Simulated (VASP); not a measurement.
# LaP in VASP: single point with PBEsol

Aim: the single point of LaP with PBEsol.

Everything below comes from runs of VASP 6.6.1. Logs are shortened: lines on timing, memory, paths and dates and some standing lists are left out, and cuts for length are marked.

### Step 1. The cell of the first run

The cell holds a slab with vacuum, 4 atoms: a = 4.260 Å, b = 4.260 Å, c = 17.218 Å, α = 90.00°, β = 90.00°, γ = 60.00°.

### Step 2. Single point, PBEsol

Input file INCAR:

```
PREC = Accurate
ENCUT = 400
EDIFF = 1E-6
ISMEAR = -1
SIGMA = 0.1
LREAL = F
LASPH = T
NELM = 200
ALGO = Normal
ISIF = 2
LWAVE = F
LCHARG = F
LDIPOL = T
IDIPOL = 3
DIPOL = 0.5 0.5 0.500
GGA = PS
NBANDS = 24
GGA_COMPAT = F
LMAXMIX = 6
NELMDL = -8
```

Input file KPOINTS:

```
regular mesh
0
Gamma
  5 5 1
```

Input file POSCAR:

```
LaP
1.0
    4.2603183566      0.0000000000      0.0000000000
    2.1301591783      3.6895439251      0.0000000000
    0.0000000000      0.0000000000     17.2178030578
La P
2 2
Direct
    0.0000000000      0.0000000000      0.3484765147
    0.3333333333      0.3333333333      0.5505078284
    0.6666666667      0.6666666667      0.4494921716
    1.0000000000      0.0000000000      0.6515234853
```

Potentials or basis: VASP PAW PBE potentials, release 64 (La, P).

On the command line:

```sh
cat potpaw_PBE.64/La/POTCAR potpaw_PBE.64/P/POTCAR > POTCAR
mpirun -np 1 vasp_std > vasp.out
```

OUTCAR:

```text
PREC = Accurate
   ENCUT = 400
   EDIFF = 1E-6
   ISMEAR = -1
   LREAL = F
   LASPH = T
   NELM = 200
   ISIF = 2
   GGA = PS
   NELMDL = -8

 ion  position               nearest neighbor table
   1  0.000  0.000  0.348-   3 3.01   3 3.01   3 3.01
   2  0.333  0.333  0.551-   3 3.01   3 3.01   3 3.01   4 3.01   4 3.01   4 3.01
   3  0.667  0.667  0.449-   2 3.01   2 3.01   2 3.01   1 3.01   1 3.01   1 3.01
   4  0.000  0.000  0.652-   2 3.01   2 3.01   2 3.01

  LATTYP: Found a hexagonal cell.
 ALAT       =     4.2603183567
 C/A-ratio  =     4.0414357840

  Lattice vectors:

 A1 = (  -2.1301591783,  -3.6895439251,   0.0000000000)
 A2 = (   4.2603183566,   0.0000000000,   0.0000000000)
 A3 = (   0.0000000000,   0.0000000000,  17.2178030578)

Analysis of symmetry for initial positions (statically):
=====================================================================
 Subroutine PRICEL returns:
 Original cell was already a primitive cell.

 Routine SETGRP: Setting up the symmetry group for a
 hexagonal supercell.

 Subroutine GETGRP returns: Found  6 space group operations
 (whereof  6 operations were pure point group operations)
 out of a pool of 24 trial point group operations.

The static configuration has the point symmetry C_3v.

Analysis of symmetry for dynamics (positions and initial velocities):
=====================================================================
 Subroutine PRICEL returns:
 Original cell was already a primitive cell.

 Routine SETGRP: Setting up the symmetry group for a
 hexagonal supercell.

 Subroutine GETGRP returns: Found  6 space group operations
 (whereof  6 operations were pure point group operations)
 out of a pool of 24 trial point group operations.

The dynamic configuration has the point symmetry C_3v.

 Subroutine INISYM returns: Found  6 space group operations
 (whereof  6 operations are pure point group operations),
 and found     1 'primitive' translations

----------------------------------------------------------------------------------------

                                     Primitive cell

  volume of cell :     270.6403

  direct lattice vectors                    reciprocal lattice vectors
     4.260318357  0.000000000  0.000000000     0.234724243 -0.135518105  0.000000000
     2.130159178  3.689543925  0.000000000     0.000000000  0.271036209  0.000000000
     0.000000000  0.000000000 17.217803058     0.000000000  0.000000000  0.058079419

  length of vectors
     4.260318357  4.260318357 17.217803058     0.271036209  0.271036209  0.058079419

  position of ions in fractional coordinates (direct lattice)
     0.000000000  0.000000000  0.348476515
     0.333333333  0.333333333  0.550507828
     0.666666667  0.666666667  0.449492172
     0.000000000  0.000000000  0.651523485

  ion indices of the primitive-cell ions
   primitive index   ion index
                 1           1
                 2           2
                 3           3
                 4           4

----------------------------------------------------------------------------------------

 KPOINTS: regular mesh

Automatic generation of k-mesh.
 Grid dimensions read from file:
 generate k-points for:    5    5    1

 Generating k-lattice:

  Cartesian coordinates                     Fractional coordinates (reciprocal lattice)
     0.046944849 -0.027103621  0.000000000     0.200000000 -0.000000000  0.000000000
     0.000000000  0.054207242  0.000000000     0.000000000  0.200000000  0.000000000
     0.000000000  0.000000000  0.058079419     0.000000000  0.000000000  1.000000000

  Length of vectors
     0.054207242  0.054207242  0.058079419

  Shift w.r.t. Gamma in fractional coordinates (k-lattice)
     0.000000000  0.000000000  0.000000000

 Subroutine IBZKPT returns following result:
 ===========================================

 Found      5 irreducible k-points:

 Following reciprocal coordinates:
            Coordinates               Weight
  0.000000  0.000000  0.000000      1.000000
  0.200000  0.000000  0.000000      6.000000
  0.400000  0.000000  0.000000      6.000000
  0.400000  0.200000  0.000000      6.000000
 -0.400000  0.200000  0.000000      6.000000
   k-points           NKPTS =      5   k-points in BZ     NKDIM =      5   number of bands    NBANDS=     24
   number of dos      NEDOS =    301   number of ions     NIONS =      4
   total plane-waves  NPLWV =  87808
   dimension x,y,z NGX =    28 NGY =   28 NGZ =  112
   dimension x,y,z NGXF=    56 NGYF=   56 NGZF=  224
   ions per type =               2   2
   NGX,Y,Z   is equivalent  to a cutoff of  10.93, 10.93, 10.81 a.u.
   NGXF,Y,Z  is equivalent  to a cutoff of  21.85, 21.85, 21.63 a.u.
 SYSTEM =  unknown system
   PREC   = accura    normal or accurate (medium, high low for compatibility)
   ISTART =      0    job   : 0-new  1-cont  2-samecut
   ICHARG =      2    charge: 1-file 2-atom 10-const
   ISPIN  =      1    spin polarized calculation?
   LNONCOLLINEAR =      F non collinear calculations
   LSORBIT =      F    spin-orbit coupling
   LASPH  =      T    aspherical Exc in radial PAW
   ENCUT  =  400.0 eV  29.40 Ry    5.42 a.u.   6.95  6.95 28.08*2*pi/ulx,y,z
   NELM   =    200;   NELMIN=  2; NELMDL= -8     # of ELM steps
   EDIFF  = 0.1E-05   stopping-criterion for ELM
   LREAL  =      F    real-space projection
   EDIFFG = 0.1E-04   stopping-criterion for IOM
   NSW    =      0    number of steps for IOM
   IBRION =     -1    ionic relax: 0-MD 1-quasi-New 2-CG
   NFREE  =      0    steps in history (QN), initial steepest desc. (CG)
   ISIF   =      2    stress and relaxation
   ISYM   =      2    0-nonsym 1-usesym 2-fastsym
   POTIM  = 0.5000    time-step for ionic-motion
   TEBEG  =    0.0;   TEEND  =   0.0 temperature during run
   PSTRESS=    0.0 pullay stress
   NELECT =      32.0000    total number of electrons
   NUPDOWN=      -1.0000    fix difference up-down
   EMIN   =  10.00;   EMAX   =-10.00  energy-range for DOS
   EFERMI =   0.00;   METHOD = LEGACY
   ISMEAR =    -1;   SIGMA  =   0.10  broadening in eV -4-tet -1-fermi 0-gaus
   EFERMI_NEDOS =   21; number of points for ismear=-14 and -15
   IALGO  =     38    algorithm
   IMIX   =      4    mixing-type and parameters
     AMIX     =   0.40;   BMIX     =  1.00
     AMIX_MAG =   1.60;   BMIX_MAG =  1.00
  volume/ion in A,a.u.               =      67.66       456.59
  Fermi-wavevector in a.u.,A,eV,Ry     =   0.803515  1.518423  8.784416  0.645636
  Thomas-Fermi vector in A             =   1.911397
   LORBIT       =      0    0 simple, 1 ext, 2 COOP (PROOUT), +10 PAW based schemes
   GGA     = PS    functional components
   LHFCALC =     F    Hartree Fock is set to
   AEXX    =    0.0000 exact exchange contribution
   IVDW    =     0    specifies the selected vdW correction
   LEPSILON=     F    determine dielectric tensor
   LRPA    =     F    only Hartree local field effects (RPA)
 non-spin polarized calculation
  energy-cutoff  :      400.00
  volume of cell :      270.64
 maximum number of plane-waves:      4927
   NGX = 13   NGY = 13   NGZ = 57

 number of electron      31.9999999 magnetization

 dipolmoment           0.000000      0.000000      0.254891 electrons x Angstroem

 Free energy of the ion-electron system (eV)
  ---------------------------------------------------
  ext. energy  EPLUGINS =         0.00000000
  ---------------------------------------------------
  free energy    TOTEN  =       -23.70632652 eV

  energy without entropy =      -23.44489859  energy(sigma->0) =      -23.57561255

 E-fermi :   0.1328     XC(G=0):  -5.1492

 val. band max:        0.1214558272   @ k =   0.4000   0.0000   0.0000
 cond. band min:       0.1352432646   @ k =   0.0000   0.0000   0.0000
 fundamental gap:      0.0137874374
 Fermi energy:         0.1328294342

 k-point     1 :       0.0000    0.0000    0.0000
  band No.  band energies     occupation
      1     -33.3458      2.00000
      2     -31.7301      2.00000
      3     -17.1414      2.00000
      4     -16.8114      2.00000
      5     -16.8114      2.00000
      6     -15.6332      2.00000
[... 16 lines left out ...]
     23       1.4062      0.00001
     24       1.6073      0.00000

 k-point     2 :       0.2000    0.0000    0.0000
  band No.  band energies     occupation
      1     -33.3362      2.00000
      2     -31.7190      2.00000
      3     -17.1144      2.00000
      4     -16.9467      2.00000
      5     -16.8416      2.00000
      6     -15.5877      2.00000
[... 16 lines left out ...]
     23       1.4419      0.00000
     24       1.4767      0.00000

 k-point     3 :       0.4000    0.0000    0.0000
  band No.  band energies     occupation
      1     -33.3206      2.00000
      2     -31.7009      2.00000
      3     -17.1740      2.00000
      4     -17.0493      2.00000
      5     -16.8898      2.00000
      6     -15.7456      2.00000
[... 16 lines left out ...]
     23       1.4853      0.00000
     24       1.5445      0.00000

 k-point     4 :       0.4000    0.2000    0.0000
  band No.  band energies     occupation
      1     -33.3236      2.00000
      2     -31.7044      2.00000
      3     -17.1129      2.00000
      4     -17.0458      2.00000
      5     -16.9179      2.00000
      6     -15.6469      2.00000
[... 16 lines left out ...]
     23       1.4744      0.00000
     24       1.5149      0.00000

 k-point     5 :      -0.4000    0.2000    0.0000
  band No.  band energies     occupation
      1     -33.3158      2.00000
      2     -31.6953      2.00000
      3     -17.1613      2.00000
      4     -17.0365      2.00000
      5     -16.9832      2.00000
      6     -15.7266      2.00000
[... 16 lines left out ...]
     23       1.4808      0.00000
     24       1.5571      0.00000

------------------------ aborting loop because EDIFF is reached ----------------------------------------

 vacuum level on the upper side and lower side of the slab       (xc-potential included)         0.974        -2.108

  FORCE on cell =-STRESS in cart. coord.  units (eV):
  Direction    XX          YY          ZZ          XY          YZ          ZX
  --------------------------------------------------------------------------------------
  -------------------------------------------------------------------------------------
  Total       -3.8738323     -3.8738323     -4.0397040     -0.0000000     -0.0000000      0.0000000
  in kB      -22.9328974    -22.9328974    -23.9148493     -0.0000000     -0.0000000      0.0000000
  external PRESSURE =     -23.2602147 kB  Pullay stress =       0.0000000 kB

 VOLUME and BASIS-vectors are now :
 -----------------------------------------------------------------------------
  energy-cutoff  :      400.00
  volume of cell :      270.64
      direct lattice vectors                 reciprocal lattice vectors
     4.260318357  0.000000000  0.000000000     0.234724243 -0.135518105  0.000000000
     2.130159178  3.689543925  0.000000000     0.000000000  0.271036209  0.000000000
     0.000000000  0.000000000 17.217803058     0.000000000  0.000000000  0.058079419

 POSITION                                       TOTAL-FORCE (eV/Angst)
 -----------------------------------------------------------------------------------
      0.00000      0.00000      6.00000        -0.000000     -0.000000      1.224403
      2.13016      1.22985      9.47854         0.000000      0.000000      1.344399
      4.26032      2.45970      7.73927         0.000000      0.000000     -1.346280
      0.00000      0.00000     11.21780         0.000000      0.000000     -1.222523
 -----------------------------------------------------------------------------------
    total drift:                                0.000000      0.000000      0.000224

  FREE ENERGIE OF THE ION-ELECTRON SYSTEM (eV)
  ---------------------------------------------------
  free  energy   TOTEN  =       -23.7063265155 eV

  energy  without entropy=      -23.4448985936  energy(sigma->0) =      -23.57561255

 vacuum level on the upper side and lower side of the slab         5.841         2.656
```

Wall time 69 s (1 thread of Intel Xeon Platinum 8488C (Sapphire Rapids), shared host); peak memory 0.28 GiB.

Results:

| Property | Result |
| --- | --- |
| Free energy | -23.7063 eV |
| Largest force | 1.346 eV/Å |
| Band gap on the k mesh | zero (bands 16 and 17 overlap by 0.03 eV) |

Forces on the atoms (eV/Å):
```
La   0.000  0.000  1.224
La   0.000  0.000  1.344
P    0.000  0.000 -1.346
P    0.000  0.000 -1.223
```

Caveat: the PAW data sets were made with another functional, which shifts forces and pressure a little; spin-orbit coupling is left out, which moves the levels of the heavy elements.
